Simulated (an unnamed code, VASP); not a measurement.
## ZnNi in VASP and in the unnamed code

Contents of POSCAR:

```
ZnNi
1.0
    2.7541809127      0.0000000000      0.0000000000
    0.0000000000      2.7541809127      0.0000000000
    0.0000000000      0.0000000000      6.4280000000
Zn Ni
2 2
Direct
    0.5000000000      0.5000000000      0.2500000000
    0.5000000000      0.5000000000      0.7500000000
    0.0000000000      0.0000000000      0.0000000000
    0.0000000000      0.0000000000      0.5000000000
```

The input INCAR.step1:

```
SYSTEM = ZnNi
PREC     = Accurate       ! precision mode
ENCUT    = 520            ! plane-wave cutoff, eV
ISMEAR   = -1             ! smearing method
SIGMA    = 0.05           ! smearing width, eV
LREAL    = .FALSE.        ! projectors in reciprocal space
LASPH    = .TRUE.         ! aspherical terms in the spheres
NELM     = 100            ! most SCF steps
NBANDS   = 30             ! bands
GGA      = PE             ! functional
ALGO     = Normal         ! electronic algorithm
EDIFF    = 1E-4           ! SCF threshold, eV
LWAVE    = .TRUE.         ! write WAVECAR
LCHARG   = .FALSE.        ! write CHGCAR
```

File INCAR.step2:

```
SYSTEM = ZnNi
PREC     = Accurate       ! precision mode
ENCUT    = 520            ! plane-wave cutoff, eV
EDIFF    = 1E-7           ! SCF threshold, eV
ISMEAR   = -1             ! smearing method
SIGMA    = 0.05           ! smearing width, eV
LREAL    = .FALSE.        ! projectors in reciprocal space
LASPH    = .TRUE.         ! aspherical terms in the spheres
NELM     = 100            ! most SCF steps
ALGO     = Normal         ! electronic algorithm
ISIF     = 2              ! what is computed and relaxed
LWAVE    = .FALSE.        ! write WAVECAR
LCHARG   = .TRUE.         ! write CHGCAR
METAGGA  = R2SCAN         ! meta-GGA
LMIXTAU  = .TRUE.       
LELF     = .TRUE.         ! ELF
LVHAR    = .TRUE.       
NBANDS   = 30             ! bands
ISTART   = 1
```

The input KPOINTS:

```
regular mesh
0
G
  11 11 5
  0 0 0
```

Input for the unnamed code:

```yaml
crystal:
  lattice:
    - [2.7541809127, 0.0, 0.0]
    - [0.0, 2.7541809127, 0.0]
    - [0.0, 0.0, 6.428]
  atoms:
    - { symbol: Zn, position: [0.5, 0.5, 0.25] }
    - { symbol: Zn, position: [0.5, 0.5, 0.75] }
    - { symbol: Ni, position: [0.0, 0.0, 0.0] }
    - { symbol: Ni, position: [0.0, 0.0, 0.5] }
kpoints:
  mp_grid: { grid: [11, 11, 5] }
scf:
  occupations: { method: fermi_dirac, width: 0.05 }
  lower_state_search: "off"
hamiltonian:
  xc: r2scan
  pseudopotentials: { kind: paw }
output:
  forces: true
  stress: true
  eigenvalues: true
```

Alike in both runs: task single point; functional r2SCAN; k mesh 11 × 11 × 5; occupations fermi-dirac, width 0.05 eV; no spin polarisation.

|  | VASP | unnamed code |
| --- | --- | --- |
| version | VASP 6.6.1 | unnamed code |
| potentials or method | VASP PAW PBE potentials, release 64 (Zn, Ni) | PAW with the unnamed code's default frozen-core files, scalar-relativistic |
| plane-wave cutoff (eV) | 520 | 500 |
| valence electrons in the cell | 44 | 60 |

The unnamed code gave:

* pressure (GPa): -7.9
* traceless stress, the component that is largest in VASP (GPa): 0.49

Problem. What did VASP give for the same quantities?

Solution. Pressure (GPa): -7.1; traceless stress, the component that is largest in VASP (GPa): 0.57.

VASP's potentials were made for PBE, not for r2SCAN. With one functional, cell and mesh, what is left measures potentials, basis and numerics. VASP's potentials hold 44 valence electrons a cell and the unnamed code's 60, so a difference there can come from the potentials and not from the codes.

Time and hardware:

|  | VASP | unnamed code |
| --- | --- | --- |
| wall time | not given | 7.9 s |
| run on | 1 core | 2 threads |
| processor | AMD EPYC 9R45 (Zen 5) | Arm Neoverse V2 |
| launch command | `mpirun -np 1 vasp_std > vasp.out` | `dft run input.yaml --threads 2 --pin off --max-ram 6144MiB --backend cpu --events-out ev --progress --plain --runs-dir out` |

Each time is that of a single run on a host shared with other jobs, which can slow it. A time includes anything else that the run computed. The unnamed code was a development build. These times show the scale of the cost.
